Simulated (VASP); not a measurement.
# TaBeB (P-6m2) in VASP: a series of runs

Runs on TaBeB. Level: PBEsol. Tasks: single point, relaxation of shape and atoms at fixed volume.

All numbers are computed with VASP 6.6.1; they aren't measurements. Logs are shortened: lines on timing, memory, paths and dates and some standing lists are left out, and cuts for length are marked.

### Step 1. The cell of the first run

The structure is hexagonal, space group P-6m2 (No. 187). The conventional cell has a = 3.079 Å, b = 3.079 Å, c = 3.075 Å, α = 90.00°, β = 90.00°, γ = 120.00°. Ta (site symmetry -6m2) has 6 Be at 2.35 Å and 6 B at 2.35 Å and 8 Ta at 3.07 to 3.08 Å within 3.1 Å. Be (site symmetry -6m2) has 3 B at 1.78 Å and 6 Ta at 2.35 Å within 2.4 Å. B (site symmetry -6m2) has 3 Be at 1.78 Å and 6 Ta at 2.35 Å within 2.4 Å.

### Step 2. Single point, PBEsol

INCAR reads:

```
PREC = Accurate
ENCUT = 520
EDIFF = 1E-6
ISMEAR = -1
SIGMA = 0.05
LREAL = False
LASPH = True
NELM = 80
ALGO = Normal
ISIF = 2
LWAVE = False
LCHARG = False
GGA = PS
NBANDS = 15
```

KPOINTS reads:

```
Automatic mesh
0
Gamma
  13 13 11
```

POSCAR reads:

```
TaBeB
1.0
    3.0785310260      0.0000000000      0.0000000000
   -1.5392655130      2.6660860748      0.0000000000
    0.0000000000      0.0000000000      3.0749302855
Ta Be B
1 1 1
Direct
    0.0000000000      0.0000000000      0.0000000000
    0.3333333333      0.6666666667      0.5000000000
    0.6666666667      0.3333333333      0.5000000000
```

Potentials or basis: VASP PAW PBE potentials, release 64 (Ta_pv, Be, B).

On the command line:

```bash
> cat potpaw_PBE.64/Ta_pv/POTCAR potpaw_PBE.64/Be/POTCAR potpaw_PBE.64/B/POTCAR > POTCAR
> mpirun -np 1 vasp_std > vasp.out
```

OUTCAR:

```text
PREC = Accurate
   ENCUT = 520
   EDIFF = 1E-6
   ISMEAR = -1
   LREAL = False
   LASPH = True
   NELM = 80
   ISIF = 2
   GGA = PS

 ion  position               nearest neighbor table
   1  0.000  0.000  0.000-   2 2.35   3 2.35   2 2.35   3 2.35   2 2.35   2 2.35   3 2.35   3 2.35
                             3 2.35   3 2.35   2 2.35   2 2.35
   2  0.333  0.667  0.500-   3 1.78   3 1.78   3 1.78   1 2.35   1 2.35   1 2.35   1 2.35   1 2.35
                             1 2.35
   3  0.667  0.333  0.500-   2 1.78   2 1.78   2 1.78   1 2.35   1 2.35   1 2.35   1 2.35   1 2.35
                             1 2.35

  LATTYP: Found a hexagonal cell.
 ALAT       =     3.0785310260
 C/A-ratio  =     0.9988303706

  Lattice vectors:

 A1 = (   3.0785310260,   0.0000000000,   0.0000000000)
 A2 = (  -1.5392655130,   2.6660860748,   0.0000000000)
 A3 = (   0.0000000000,   0.0000000000,   3.0749302855)

Analysis of symmetry for initial positions (statically):
=====================================================================
 Subroutine PRICEL returns:
 Original cell was already a primitive cell.

 Routine SETGRP: Setting up the symmetry group for a
 hexagonal supercell.

 Subroutine GETGRP returns: Found 12 space group operations
 (whereof 12 operations were pure point group operations)
 out of a pool of 24 trial point group operations.

The static configuration has the point symmetry D_3h.

Analysis of symmetry for dynamics (positions and initial velocities):
=====================================================================
 Subroutine PRICEL returns:
 Original cell was already a primitive cell.

 Routine SETGRP: Setting up the symmetry group for a
 hexagonal supercell.

 Subroutine GETGRP returns: Found 12 space group operations
 (whereof 12 operations were pure point group operations)
 out of a pool of 24 trial point group operations.

The dynamic configuration has the point symmetry D_3h.

 Subroutine INISYM returns: Found 12 space group operations
 (whereof 12 operations are pure point group operations),
 and found     1 'primitive' translations

----------------------------------------------------------------------------------------

                                     Primitive cell

  volume of cell :      25.2379

  direct lattice vectors                    reciprocal lattice vectors
     3.078531026  0.000000000  0.000000000     0.324830249  0.187540832  0.000000000
    -1.539265513  2.666086075  0.000000000     0.000000000  0.375081664  0.000000000
     0.000000000  0.000000000  3.074930285     0.000000000  0.000000000  0.325210625

  length of vectors
     3.078531026  3.078531026  3.074930285     0.375081664  0.375081664  0.325210625

  position of ions in fractional coordinates (direct lattice)
     0.000000000  0.000000000  0.000000000
     0.333333333  0.666666667  0.500000000
     0.666666667  0.333333333  0.500000000

  ion indices of the primitive-cell ions
   primitive index   ion index
                 1           1
                 2           2
                 3           3

----------------------------------------------------------------------------------------

 KPOINTS: Automatic mesh

Automatic generation of k-mesh.
 Grid dimensions read from file:
 generate k-points for:   13   13   11

 Generating k-lattice:

  Cartesian coordinates                     Fractional coordinates (reciprocal lattice)
     0.024986942  0.014426218  0.000000000     0.076923077  0.000000000  0.000000000
     0.000000000  0.028852436  0.000000000     0.000000000  0.076923077  0.000000000
     0.000000000  0.000000000  0.029564602     0.000000000  0.000000000  0.090909091

  Length of vectors
     0.028852436  0.028852436  0.029564602

  Shift w.r.t. Gamma in fractional coordinates (k-lattice)
     0.000000000  0.000000000  0.000000000

 Subroutine IBZKPT returns following result:
 ===========================================

 Found    126 irreducible k-points:

 Following reciprocal coordinates:
            Coordinates               Weight
  0.000000  0.000000  0.000000      1.000000
  0.076923  0.000000  0.000000      6.000000
  0.153846  0.000000  0.000000      6.000000
  0.230769 -0.000000  0.000000      6.000000
  0.307692  0.000000  0.000000      6.000000
  0.384615 -0.000000  0.000000      6.000000
[... 16 lines left out ...]
  0.076923  0.000000  0.090909     12.000000
  0.153846  0.000000  0.090909     12.000000
 [... further k-points ...]
   k-points           NKPTS =    126   k-points in BZ     NKDIM =    126   number of bands    NBANDS=     15
   number of dos      NEDOS =    301   number of ions     NIONS =      3
   total plane-waves  NPLWV =  13824
   dimension x,y,z NGX =    24 NGY =   24 NGZ =   24
   dimension x,y,z NGXF=    48 NGYF=   48 NGZF=   48
   ions per type =               1   1   1
   NGX,Y,Z   is equivalent  to a cutoff of  12.96, 12.96, 12.98 a.u.
   NGXF,Y,Z  is equivalent  to a cutoff of  25.92, 25.92, 25.95 a.u.
 SYSTEM =  unknown system
   PREC   = accura    normal or accurate (medium, high low for compatibility)
   ISTART =      0    job   : 0-new  1-cont  2-samecut
   ICHARG =      2    charge: 1-file 2-atom 10-const
   ISPIN  =      1    spin polarized calculation?
   LNONCOLLINEAR =      F non collinear calculations
   LSORBIT =      F    spin-orbit coupling
   LASPH  =      T    aspherical Exc in radial PAW
   ENCUT  =  520.0 eV  38.22 Ry    6.18 a.u.   5.72  5.72  5.72*2*pi/ulx,y,z
   NELM   =     80;   NELMIN=  2; NELMDL= -5     # of ELM steps
   EDIFF  = 0.1E-05   stopping-criterion for ELM
   LREAL  =      F    real-space projection
   EDIFFG = 0.1E-04   stopping-criterion for IOM
   NSW    =      0    number of steps for IOM
   IBRION =     -1    ionic relax: 0-MD 1-quasi-New 2-CG
   NFREE  =      0    steps in history (QN), initial steepest desc. (CG)
   ISIF   =      2    stress and relaxation
   ISYM   =      2    0-nonsym 1-usesym 2-fastsym
   POTIM  = 0.5000    time-step for ionic-motion
   TEBEG  =    0.0;   TEEND  =   0.0 temperature during run
   PSTRESS=    0.0 pullay stress
   NELECT =      16.0000    total number of electrons
   NUPDOWN=      -1.0000    fix difference up-down
   EMIN   =  10.00;   EMAX   =-10.00  energy-range for DOS
   EFERMI =   0.00;   METHOD = LEGACY
   ISMEAR =    -1;   SIGMA  =   0.05  broadening in eV -4-tet -1-fermi 0-gaus
   EFERMI_NEDOS =   21; number of points for ismear=-14 and -15
   IALGO  =     38    algorithm
   IMIX   =      4    mixing-type and parameters
     AMIX     =   0.40;   BMIX     =  1.00
     AMIX_MAG =   1.60;   BMIX_MAG =  1.00
  volume/ion in A,a.u.               =       8.41        56.77
  Fermi-wavevector in a.u.,A,eV,Ry     =   1.406362  2.657639 26.910344  1.977854
  Thomas-Fermi vector in A             =   2.528730
   LORBIT       =      0    0 simple, 1 ext, 2 COOP (PROOUT), +10 PAW based schemes
   GGA     = PS    functional components
   LHFCALC =     F    Hartree Fock is set to
   AEXX    =    0.0000 exact exchange contribution
   IVDW    =     0    specifies the selected vdW correction
   LEPSILON=     F    determine dielectric tensor
   LRPA    =     F    only Hartree local field effects (RPA)
 non-spin polarized calculation
  energy-cutoff  :      520.00
  volume of cell :       25.24
 maximum number of plane-waves:       690
 NGX is ok and might be reduce to    24
   NGX = 11   NGY = 11   NGZ = 11

 number of electron      16.0000003 magnetization

 Free energy of the ion-electron system (eV)
  ---------------------------------------------------
  ext. energy  EPLUGINS =         0.00000000
  ---------------------------------------------------
  free energy    TOTEN  =       -25.09576575 eV

  energy without entropy =      -25.09388161  energy(sigma->0) =      -25.09482368

 E-fermi :   8.3966     XC(G=0): -13.3722

 val. band max:        8.3378242019   @ k =   0.0769   0.0000   0.2727
 cond. band min:       8.4020880854   @ k =   0.0769   0.0000   0.3636
 fundamental gap:      0.0642638834
 Fermi energy:         8.3966082887

 k-point     1 :       0.0000    0.0000    0.0000
  band No.  band energies     occupation
      1     -25.4153      2.00000
      2     -25.1781      2.00000
      3     -25.1781      2.00000
      4      -4.1794      2.00000
      5       4.9067      2.00000
      6       5.3097      2.00000
      7       5.3097      2.00000
      8       8.2395      1.91727
      9      11.8892      0.00000
     10      11.8892      0.00000
     11      14.3429      0.00000
     12      14.3429      0.00000
     13      15.5978      0.00000
     14      16.5909      0.00000
     15      16.5909      0.00000

 k-point     2 :       0.0769    0.0000    0.0000
  band No.  band energies     occupation
      1     -25.4091      2.00000
      2     -25.2200      2.00000
      3     -25.1878      2.00000
      4      -4.0419      2.00000
      5       4.9829      2.00000
      6       5.0868      2.00000
      7       5.4036      2.00000
      8       7.8880      1.99992
      9      11.8191      0.00000
     10      12.3433      0.00000
     11      13.6575      0.00000
     12      13.8593      0.00000
     13      15.8417      0.00000
     14      17.3480      0.00000
     15      17.4193      0.00000
[... 365 lines left out ...]
      3     -25.1837      2.00000
      4      -3.8652      2.00000
      5       4.7468      2.00000
      6       5.1772      2.00000
      7       5.5071      2.00000
      8       7.9960      1.99934
      9      10.9956      0.00000
     10      11.5287      0.00000
     11      14.1911      0.00000
     12      14.3643      0.00000
     13      15.8252      0.00000
     14      17.4757      0.00000
     15      17.4891      0.00000

 k-point    24 :       0.1538    0.0000    0.0909
  band No.  band energies     occupation
      1     -25.4357      2.00000
      2     -25.3298      2.00000
      3     -25.2103      2.00000
      4      -3.4767      2.00000
      5       4.5436      2.00000
      6       4.9728      2.00000
      7       5.7173      2.00000
      8       7.2100      2.00000
      9      10.7718      0.00000
     10      11.8912      0.00000
     11      13.9540      0.00000
     12      13.9690      0.00000
     13      16.4882      0.00000
     14      18.3567      0.00000
     15      18.7802      0.00000

 [... further k-points ...]

------------------------ aborting loop because EDIFF is reached ----------------------------------------

  FORCE on cell =-STRESS in cart. coord.  units (eV):
  Direction    XX          YY          ZZ          XY          YZ          ZX
  --------------------------------------------------------------------------------------
  -------------------------------------------------------------------------------------
  Total        8.2036220      8.2036220      8.2062298      0.0000000      0.0000000      0.0000000
  in kB      520.7907336    520.7907335    520.9562851      0.0000000      0.0000000      0.0000000
  external PRESSURE =     520.8459174 kB  Pullay stress =       0.0000000 kB

 VOLUME and BASIS-vectors are now :
 -----------------------------------------------------------------------------
  energy-cutoff  :      520.00
  volume of cell :       25.24
      direct lattice vectors                 reciprocal lattice vectors
     3.078531026  0.000000000  0.000000000     0.324830249  0.187540832  0.000000000
    -1.539265513  2.666086075  0.000000000     0.000000000  0.375081664  0.000000000
     0.000000000  0.000000000  3.074930285     0.000000000  0.000000000  0.325210625

 POSITION                                       TOTAL-FORCE (eV/Angst)
 -----------------------------------------------------------------------------------
      0.00000      0.00000      0.00000        -0.000000     -0.000000      0.000000
     -0.00000      1.77739      1.53747        -0.000000     -0.000000      0.000000
      1.53927      0.88870      1.53747         0.000000      0.000000      0.000000
 -----------------------------------------------------------------------------------
    total drift:                               -0.000000      0.000000      0.000000

  FREE ENERGIE OF THE ION-ELECTRON SYSTEM (eV)
  ---------------------------------------------------
  free  energy   TOTEN  =       -25.0957657510 eV

  energy  without entropy=      -25.0938816068  energy(sigma->0) =      -25.09482368
```

It took 12 s on 1 thread of Intel Xeon 8481C, shared host; peak memory 0.18 GiB.

What came out:

- Free energy: -25.0958 eV
- Pressure: 52.1 GPa
- Band gap on the k mesh: zero (bands 8 and 9 overlap by 0.82 eV)

Caveat: the cell stands under pressure; the PAW data sets were made with another functional, which shifts forces and pressure a little; spin-orbit coupling is left out, which moves the levels of the heavy elements.

### Step 3. Relaxation of shape and atoms at fixed volume, PBEsol

INCAR reads:

```
SYSTEM = TaBeB
PREC = Accurate
ENCUT = 600
EDIFF = 1E-6
ISMEAR = -1
SIGMA = 0.05
LREAL = .FALSE.
LASPH = .TRUE.
NELM = 80
ALGO = Normal
ISIF = 4
LWAVE = .FALSE.
LCHARG = .FALSE.
GGA = PS
IBRION = 2
NSW = 50
EDIFFG = -0.01
```

KPOINTS reads:

```
Automatic mesh
0
G
  13 13 11
  0 0 0
```

POSCAR is that of step 2.

Potentials or basis: VASP PAW PBE potentials, release 64 (Ta_pv, Be, B).

On the command line:

```bash
> cat potpaw_PBE.64/Ta_pv/POTCAR potpaw_PBE.64/Be/POTCAR potpaw_PBE.64/B/POTCAR > POTCAR
> mpirun -np 1 vasp_std > vasp.out
```

OUTCAR:

```text
SYSTEM = TaBeB
   PREC = Accurate
   ENCUT = 600
   EDIFF = 1E-6
   ISMEAR = -1
   LREAL = .FALSE.
   LASPH = .TRUE.
   NELM = 80
   ISIF = 4
   GGA = PS
   IBRION = 2
   NSW = 50
   EDIFFG = -0.01

 ion  position               nearest neighbor table
   1  0.000  0.000  0.000-   2 2.35   3 2.35   2 2.35   3 2.35   2 2.35   2 2.35   3 2.35   3 2.35
                             3 2.35   3 2.35   2 2.35   2 2.35
   2  0.333  0.667  0.500-   3 1.78   3 1.78   3 1.78   1 2.35   1 2.35   1 2.35   1 2.35   1 2.35
                             1 2.35
[... 564 lines left out ...]
  -------------------------------------------------------------------------------------
  Total        8.2038154      8.2038154      8.2079643      0.0000000      0.0000000      0.0000000
  in kB      520.8030096    520.8030096    521.0663965      0.0000000      0.0000000      0.0000000
  external PRESSURE =     520.8908053 kB  Pullay stress =       0.0000000 kB

 VOLUME and BASIS-vectors are now :
 -----------------------------------------------------------------------------
  energy-cutoff  :      600.00
  volume of cell :       25.24
      direct lattice vectors                 reciprocal lattice vectors
     3.078531026  0.000000000  0.000000000     0.324830249  0.187540832  0.000000000
    -1.539265513  2.666086075  0.000000000     0.000000000  0.375081664  0.000000000
     0.000000000  0.000000000  3.074930285     0.000000000  0.000000000  0.325210625

 POSITION                                       TOTAL-FORCE (eV/Angst)
 -----------------------------------------------------------------------------------
      0.00000      0.00000      0.00000        -0.000000      0.000000      0.000000
     -0.00000      1.77739      1.53747        -0.000000      0.000000      0.000000
      1.53927      0.88870      1.53747         0.000000     -0.000000      0.000000
 -----------------------------------------------------------------------------------
    total drift:                               -0.000000      0.000000      0.000000

  FREE ENERGIE OF THE ION-ELECTRON SYSTEM (eV)
  ---------------------------------------------------
  free  energy   TOTEN  =       -25.0973995996 eV

  energy  without entropy=      -25.0955153589  energy(sigma->0) =      -25.09645748

 reached required accuracy - stopping structural energy minimisation
```

OSZICAR:

```text
N       E                     dE             d eps       ncg     rms          rms(c)
DAV:   1     0.873428365418E+02    0.87343E+02   -0.93991E+03  3024   0.149E+03
DAV:   2    -0.255385192072E+02   -0.11288E+03   -0.10767E+03  3444   0.348E+02
DAV:   3    -0.285538103918E+02   -0.30153E+01   -0.29308E+01  4004   0.534E+01
DAV:   4    -0.285953996926E+02   -0.41589E-01   -0.41421E-01  3560   0.558E+00
DAV:   5    -0.285959049413E+02   -0.50525E-03   -0.50510E-03  3872   0.567E-01    0.281E+01
DAV:   6    -0.252603124995E+02    0.33356E+01   -0.73587E+00  3500   0.261E+01    0.110E+01
DAV:   7    -0.251192469196E+02    0.14107E+00   -0.66759E-01  3896   0.773E+00    0.382E+00
DAV:   8    -0.250989137031E+02    0.20333E-01   -0.56830E-02  3524   0.218E+00    0.594E-01
DAV:   9    -0.250976355951E+02    0.12781E-02   -0.71932E-03  3432   0.796E-01    0.106E-01
DAV:  10    -0.250973966525E+02    0.23894E-03   -0.89520E-04  3444   0.331E-01    0.319E-02
DAV:  11    -0.250973996521E+02   -0.29996E-05   -0.31367E-05  3748   0.599E-02    0.178E-02
DAV:  12    -0.250973995996E+02    0.52463E-07   -0.65744E-07  2188   0.964E-03
   1 F= -.25097400E+02 E0= -.25096457E+02  d E =-.250974E+02
```

CONTCAR:

```text
TaBeB
   1.00000000000000
     3.0785310259999998    0.0000000000000000    0.0000000000000000
    -1.5392655129999999    2.6660860747999999    0.0000000000000000
     0.0000000000000000    0.0000000000000000    3.0749302854999998
  Ta              Be              B
     1     1     1
Direct
     0.0000000000000000    0.0000000000000000    0.0000000000000000
     0.3333333332999970    0.6666666667000030    0.5000000000000000
     0.6666666667000030    0.3333333332999970    0.5000000000000000

  0.00000000E+00  0.00000000E+00  0.00000000E+00
  0.00000000E+00  0.00000000E+00  0.00000000E+00
  0.00000000E+00  0.00000000E+00  0.00000000E+00
```

Wall time 35 s (1 thread of AMD EPYC 7R13 (Zen 3), shared host); peak memory 0.17 GiB.

Results:

```
Free energy             : -25.0974 eV
Pressure after relaxing : 52.1 GPa
Band gap on the k mesh  : zero (bands 8 and 9 overlap by 0.82 eV)
```

Final structure:
```yaml
crystal:
  lattice:
    - [3.07853, 0.00000, 0.00000]
    - [-1.53927, 2.66609, 0.00000]
    - [0.00000, 0.00000, 3.07493]
  atoms:
    - { symbol: Ta, position: [0.00000, 0.00000, 0.00000] }
    - { symbol: Be, position: [0.33333, 0.66667, 0.50000] }
    - { symbol: B, position: [0.66667, 0.33333, 0.50000] }
```

Caveat: the PAW data sets were made with another functional, which shifts forces and pressure a little; spin-orbit coupling is left out, which moves the levels of the heavy elements.

### Step 4. Relaxation of shape and atoms at fixed volume, PBEsol

This run uses another cell than the first one, of 4.45 Å³/atom.

INCAR reads:

```
SYSTEM = TaBeB
  PREC = Accurate
  ENCUT = 600
  EDIFF = 1E-6
  ISMEAR = -1
  SIGMA = 0.05
  LREAL = .FALSE.
  LASPH = .TRUE.
  NELM = 100
  ALGO = Normal
  ISIF = 4
  LWAVE = .FALSE.
  LCHARG = .FALSE.
  GGA = PS
  IBRION = 2
  NSW = 50
  EDIFFG = -0.01
```

KPOINTS is that of step 3.

POSCAR reads:

```
TaBeB
1.0
    2.4904322456      0.0000000000      0.0000000000
   -1.2452161228      2.1567775911      0.0000000000
    0.0000000000      0.0000000000      2.4875193628
Ta Be B
1 1 1
Direct
    0.0000000000      0.0000000000      0.0000000000
    0.3333333333      0.6666666667      0.5000000000
    0.6666666667      0.3333333333      0.5000000000
```

On the command line:

```bash
> cat potpaw_PBE.64/Ta_pv/POTCAR potpaw_PBE.64/Be/POTCAR potpaw_PBE.64/B/POTCAR > POTCAR
> mpirun -np 1 vasp_std > vasp.out
```

It took 60 s on 1 thread of Intel Xeon (Emerald Rapids), shared host; peak memory 0.15 GiB.

The run converged, but its numbers aren't listed here, since they failed a check.

Caveat: the PAW data sets were made with another functional, which shifts forces and pressure a little; spin-orbit coupling is left out, which moves the levels of the heavy elements.

The gap in the log of VASP goes by the Fermi energy; the results here count the filled bands.